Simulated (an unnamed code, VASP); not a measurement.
## CsBi2 (Fd-3m): VASP beside the unnamed code

One calculation is typed for both programs; each brings its own data sets. How far apart do they land? The cell is taken from a series of runs on this material, whose earlier steps may have relaxed, scaled, displaced or heated it; both programs get it as it stands.

Program: the unnamed code. Level of theory: plane waves, with VASP 6.6.1 beside it; r2SCAN. Results are calculated unless marked as measured.

## Step 1: The structure

Symmetry: Fd-3m, No. 227, cubic system. Conventional cell: a = 9.759 Å, b = 9.759 Å, c = 9.759 Å, α = 90.00°, β = 90.00°, γ = 90.00°. Cs has 12 Bi at 4.05 Å and 4 Cs at 4.23 Å nearest. Bi has 6 Bi at 3.45 Å and 6 Cs at 4.05 Å nearest. Farther neighbours are not listed.

As a file:

```
Cs Bi
1.0
     0.00000    4.87959    4.87959
     4.87959    0.00000    4.87959
     4.87959    4.87959    0.00000
Cs Bi
2 4
Direct
  0.00000 0.00000 0.00000
  0.25000 0.25000 0.25000
  0.12500 0.62500 0.62500
  0.62500 0.62500 0.62500
  0.62500 0.62500 0.12500
  0.62500 0.12500 0.62500
```

## Step 2: VASP: relaxation of cell and atoms, r2SCAN

The relaxed volume is the usual yardstick between codes: in a stiff, nearly cubic crystal its relative difference is about their pressure difference at one cell divided by the bulk modulus.

Lines of VASP's logs that name or quote its potential files are left out.

Contents of INCAR:

```
SYSTEM = CsBi2
PREC = Accurate
ENCUT = 550
EDIFF = 1E-07
NELM = 120
ISMEAR = -1
SIGMA = 0.05
LREAL = .FALSE.
ALGO = Normal
METAGGA = R2SCAN
LASPH = .TRUE.
NBANDS = 48
LORBIT = 11
LWAVE = .FALSE.
LCHARG = .FALSE.
ISIF = 3
IBRION = 2
NSW = 80
EDIFFG = -0.005
GGA_COMPAT = .FALSE.
NELMIN = 4
LMIXTAU = .TRUE.
KPAR = 2
```

Contents of POSCAR:

```
CsBi2
1.0
    0.0000000000      4.8795880000      4.8795880000
    4.8795880000      0.0000000000      4.8795880000
    4.8795880000      4.8795880000      0.0000000000
Cs Bi
2 4
Direct
    0.0000000000      0.0000000000      0.0000000000
    0.2500000000      0.2500000000      0.2500000000
    0.1250000000      0.6250000000      0.6250000000
    0.6250000000      0.6250000000      0.6250000000
    0.6250000000      0.6250000000      0.1250000000
    0.6250000000      0.1250000000      0.6250000000
```

Contents of KPOINTS:

```
Automatic mesh
0
Gamma
7 7 7
0 0 0
```

PAW data sets: Cs_sv and Bi_d (PBE family, release 64).

On the command line:

```sh
$ mpirun -np 2 vasp_std
```

Numbers of over 12 decimals in the logs are rounded to 6 here.

Log:

```text
[banner, memory and clock lines left out]
running    2 mpi-ranks, on    1 nodes
 distrk:  each k-point on    1 cores,    2 groups
 distr:  one band on    1 cores,    1 groups

 POSCAR found type information on POSCAR CsBi
 POSCAR found :  2 types and       6 ions
|                                                                             |
|               ----> ADVICE to this user running VASP <----                  |
|                                                                             |
|     You enforced a specific xc type in the INCAR file but a different       |
|     [... a line on the potential file left out ...]
|     I HOPE YOU KNOW WHAT YOU ARE DOING!                                     |
|                                                                             |

 LDA part: xc-table for (None), standard interpolation
 POSCAR, INCAR and KPOINTS ok, starting setup
 FFT: planning ... GRIDC
 FFT: planning ... GRID_SOFT
 FFT: planning ... GRID
 WAVECAR not read
 entering main loop
       N       E                     dE             d eps       ncg     rms          rms(c)
DAV:   1     0.655136156142E+03    0.65514E+03   -0.40078E+04  1920   0.185E+03
DAV:   2    -0.174296552978E+03   -0.82943E+03   -0.80707E+03  1936   0.498E+02
DAV:   3    -0.296842778494E+03   -0.12255E+03   -0.11940E+03  2376   0.203E+02
DAV:   4    -0.303764938562E+03   -0.69222E+01   -0.68651E+01  2248   0.479E+01
DAV:   5    -0.304058326434E+03   -0.29339E+00   -0.29323E+00  2560   0.101E+01    0.206E+00
DAV:   6    -0.292018111051E+03    0.12040E+02   -0.40530E+00  2240   0.212E+01    0.133E+00
DAV:   7    -0.285747918011E+03    0.62702E+01   -0.85264E-01  1952   0.531E+00    0.793E-01
DAV:   8    -0.286295131955E+03   -0.54721E+00   -0.53387E-01  2016   0.393E+00    0.461E-01
DAV:   9    -0.286071464045E+03    0.22367E+00   -0.23678E-01  1936   0.308E+00    0.250E-01
DAV:  10    -0.285858993669E+03    0.21247E+00   -0.31654E-01  1984   0.287E+00    0.272E-01
DAV:  11    -0.285854974367E+03    0.40193E-02   -0.18524E-02  2216   0.608E-01    0.242E-01
DAV:  12    -0.285998933518E+03   -0.14396E+00   -0.13712E-02  1944   0.770E-01    0.118E-01
DAV:  13    -0.286133315557E+03   -0.13438E+00   -0.86843E-02  1928   0.181E+00    0.151E-01
DAV:  14    -0.286135878477E+03   -0.25629E-02   -0.58977E-03  2168   0.353E-01    0.985E-02
[...]
DAV:  25    -0.286139996029E+03   -0.17015E-03   -0.24954E-04  2112   0.948E-02    0.387E-02
DAV:  26    -0.286140017261E+03   -0.21232E-04   -0.55258E-05  2328   0.475E-02    0.243E-02
DAV:  27    -0.286140017789E+03   -0.52800E-06   -0.33490E-06  2416   0.134E-02    0.228E-02
DAV:  28    -0.286140019061E+03   -0.12720E-05   -0.15895E-05  2408   0.189E-02    0.139E-02
DAV:  29    -0.286140018131E+03    0.93013E-06   -0.27655E-05  2064   0.433E-02    0.553E-03
DAV:  30    -0.286140018456E+03   -0.32512E-06   -0.22380E-06  2440   0.812E-03    0.544E-03
DAV:  31    -0.286140021152E+03   -0.26964E-05   -0.26485E-06  1936   0.158E-02    0.245E-03
DAV:  32    -0.286140021103E+03    0.49211E-07   -0.93526E-07  1952   0.796E-03
   1 F= -.28614002E+03 E0= -.28611201E+03  d E =-.286140E+03
 curvature:   0.00 expect dE= 0.000E+00 dE for cont linesearch  0.000E+00
 trial: gam= 0.00000 g(F)=  0.944E-47 g(S)=  0.344E-02 ort = 0.000E+00 (trialstep = 0.100E+01)
 search vector abs. value=  0.344E-02
 bond charge predicted
       N       E                     dE             d eps       ncg     rms          rms(c)
DAV:   1    -0.286205059545E+03   -0.65038E-01   -0.19087E+00  2336   0.130E+01    0.129E+00
DAV:   2    -0.286150552704E+03    0.54507E-01   -0.10426E-01  2288   0.300E+00    0.552E-01
DAV:   3    -0.286135455060E+03    0.15098E-01   -0.58135E-02  2328   0.209E+00    0.654E-02
DAV:   4    -0.286140494805E+03   -0.50397E-02   -0.14508E-02  1928   0.554E-01    0.510E-02
DAV:   5    -0.286141157206E+03   -0.66240E-03   -0.95727E-04  2560   0.131E-01    0.407E-02
DAV:   6    -0.286141478969E+03   -0.32176E-03   -0.74910E-04  1960   0.156E-01    0.221E-02
DAV:   7    -0.286141588372E+03   -0.10940E-03   -0.14790E-04  1936   0.869E-02    0.991E-03
DAV:   8    -0.286141653700E+03   -0.65328E-04   -0.45000E-05  1952   0.407E-02    0.563E-03
DAV:   9    -0.286141653672E+03    0.27712E-07   -0.41057E-06  2136   0.786E-03    0.280E-03
DAV:  10    -0.286141656511E+03   -0.28387E-05   -0.52159E-06  1976   0.148E-02    0.178E-03
DAV:  11    -0.286141657280E+03   -0.76909E-06   -0.14323E-06  1664   0.681E-03    0.625E-04
DAV:  12    -0.286141657461E+03   -0.18066E-06   -0.88140E-08  1264   0.172E-03    0.349E-04
DAV:  13    -0.286141657298E+03    0.16292E-06   -0.71284E-08  1040   0.166E-03    0.929E-05
DAV:  14    -0.286141657325E+03   -0.26746E-07   -0.24942E-08   968   0.123E-03
   2 F= -.28614166E+03 E0= -.28611357E+03  d E =-.163622E-02
 trial-energy change:   -0.001636  1 .order   -0.001631   -0.003439    0.000176
 step:   0.9512(harm=  0.9512)  dis= 0.00000  next Energy=  -286.141657 (dE=-0.164E-02)
 reached required accuracy - stopping structural energy minimisation
```

From OUTCAR (step 2):

```text
ion  position               nearest neighbor table
   1  0.000  0.000  0.000-
   2  0.250  0.250  0.250-
   3  0.125  0.625  0.625-   4 3.45   5 3.45   6 3.45   4 3.45   5 3.45   6 3.45
   4  0.625  0.625  0.625-   3 3.45   5 3.45   6 3.45   5 3.45   6 3.45   3 3.45
   5  0.625  0.625  0.125-   4 3.45   3 3.45   4 3.45   6 3.45   6 3.45   3 3.45
   6  0.625  0.125  0.625-   4 3.45   5 3.45   3 3.45   4 3.45   5 3.45   3 3.45

  LATTYP: Found a face centered cubic cell.
 ALAT       =     9.7591760000

 Subroutine GETGRP returns: Found 48 space group operations
 (whereof 24 operations were pure point group operations)

The static configuration has the point symmetry T_d .
 The point group associated with its full space group is O_h .

 Found     20 irreducible k-points:

   k-points           NKPTS =     20   k-points in BZ     NKDIM =     20   number of bands    NBANDS=     48

   dimension x,y,z NGX =    54 NGY =   54 NGZ =   54
   dimension x,y,z NGXF=   108 NGYF=  108 NGZF=  108

   ENCUT  =  550.0 eV  40.42 Ry    6.36 a.u.  13.20 13.20 13.20*2*pi/ulx,y,z

   NELECT =      78.0000    total number of electrons

 k-points in reciprocal lattice and weights: Automatic mesh
   0.00000000  0.00000000  0.00000000       0.003
   0.14285714  0.00000000  0.00000000       0.023
   0.28571429  0.00000000  0.00000000       0.023
   0.42857143  0.00000000  0.00000000       0.023
   0.14285714  0.14285714  0.00000000       0.017
   0.28571429  0.14285714  0.00000000       0.070
   0.42857143  0.14285714  0.00000000       0.070
  -0.42857143  0.14285714  0.00000000       0.070
  -0.28571429  0.14285714  0.00000000       0.070
[...]
-0.42857143  0.42857143  0.14285714       0.070
  -0.28571429  0.42857143  0.14285714       0.070

 average (electrostatic) potential at core
       1 -52.6584       2 -52.6584       3-112.5308       4-112.5308       5-112.5308
       6-112.5308

 E-fermi :   4.6425

 k-point     1 :       0.0000    0.0000    0.0000
  band No.  band energies     occupation
    ...
     34       1.8194      2.00000
     35       1.8194      2.00000
     36       1.8194      2.00000
     37       2.4139      2.00000
     38       2.4139      2.00000
     39       7.0959      0.00000
     40       7.4073      0.00000
     41       7.4073      0.00000
     42       7.4073      0.00000
     43       8.7619      0.00000
    ...

 k-point     2 :       0.1429    0.0000    0.0000
  band No.  band energies     occupation
    ...
     34       1.8320      2.00000
     35       1.9102      2.00000
     36       1.9102      2.00000
     37       2.5444      2.00000
     38       2.5444      2.00000
     39       6.7770      0.00000
     40       6.7770      0.00000
     41       7.3496      0.00000
     42       7.4282      0.00000
     43       7.9574      0.00000
    ...

 k-point     3 :       0.2857    0.0000    0.0000
  band No.  band energies     occupation
    ...
     34       2.1072      2.00000
     35       2.1072      2.00000
     36       2.1392      2.00000
     37       2.9522      2.00000
     38       2.9522      2.00000
     39       5.6728      0.00000
     40       5.6728      0.00000
     41       6.3326      0.00000
     42       7.4764      0.00000
     43       7.9915      0.00000
    ...

  Total       -0.0193531     -0.0193531     -0.0193531      0.0000000     -0.0000000      0.0000000
  in kB       -0.1322303     -0.1322303     -0.1322303      0.0000000     -0.0000000      0.0000000
  external PRESSURE =      -0.1322303 kB  Pullay stress =       0.0000000 kB

  energy-cutoff  :      550.00
  volume of cell :      234.49
      direct lattice vectors                 reciprocal lattice vectors
    -0.000000000  4.894402645  4.894402645    -0.102157513  0.102157513  0.102157513
     4.894402645  0.000000000  4.894402645     0.102157513 -0.102157513  0.102157513
     4.894402645  4.894402645  0.000000000     0.102157513  0.102157513 -0.102157513

 POSITION                                       TOTAL-FORCE (eV/Angst)
 -----------------------------------------------------------------------------------
      9.78881      9.78881      9.78881         0.000000     -0.000000      0.000000
      2.44720      2.44720      2.44720        -0.000000     -0.000000     -0.000000
      6.11800      3.67080      3.67080        -0.000000      0.000000      0.000000
      6.11800      6.11800      6.11800        -0.000000      0.000000      0.000000
      3.67080      3.67080      6.11800        -0.000000      0.000000      0.000000
      3.67080      6.11800      3.67080        -0.000000      0.000000      0.000000
 -----------------------------------------------------------------------------------
    total drift:                               -0.000000      0.000000      0.000000

  FREE ENERGIE OF THE ION-ELECTRON SYSTEM (eV)
  ---------------------------------------------------
  free  energy   TOTEN  =      -286.1416573245 eV

  energy  without entropy=     -286.0854828996  energy(sigma->0) =     -286.11357011

 reached required accuracy - stopping structural energy minimisation

 total charge
# of ion       s       p       d       tot
------------------------------------------
    1        1.855   4.702   0.053   6.610
    2        1.855   4.702   0.053   6.610
    3        1.490   1.364   9.888  12.742
    4        1.490   1.364   9.888  12.742
    5        1.490   1.364   9.888  12.742
    6        1.490   1.364   9.888  12.742
--------------------------------------------------
tot          9.670  14.861  39.656  64.187

[... 3 further parts left out ...]
```

(Part 1 of 2 ends here.)

[Lines on the potential files, build, host, timing and source positions are cut from VASP's logs without a mark.]

[Logs are printed without paths, hosts, clocks, repeated set-up lines and the standing remarks that a program may print on its own settings, such as how far it seeks lower states.]

[Hosts, paths, dates, database ids (printed as entryN), source tags and the programs' standing remarks are cut or masked in the printed files.]

[VASP runs that did not converge can be left out without a line of their own.]
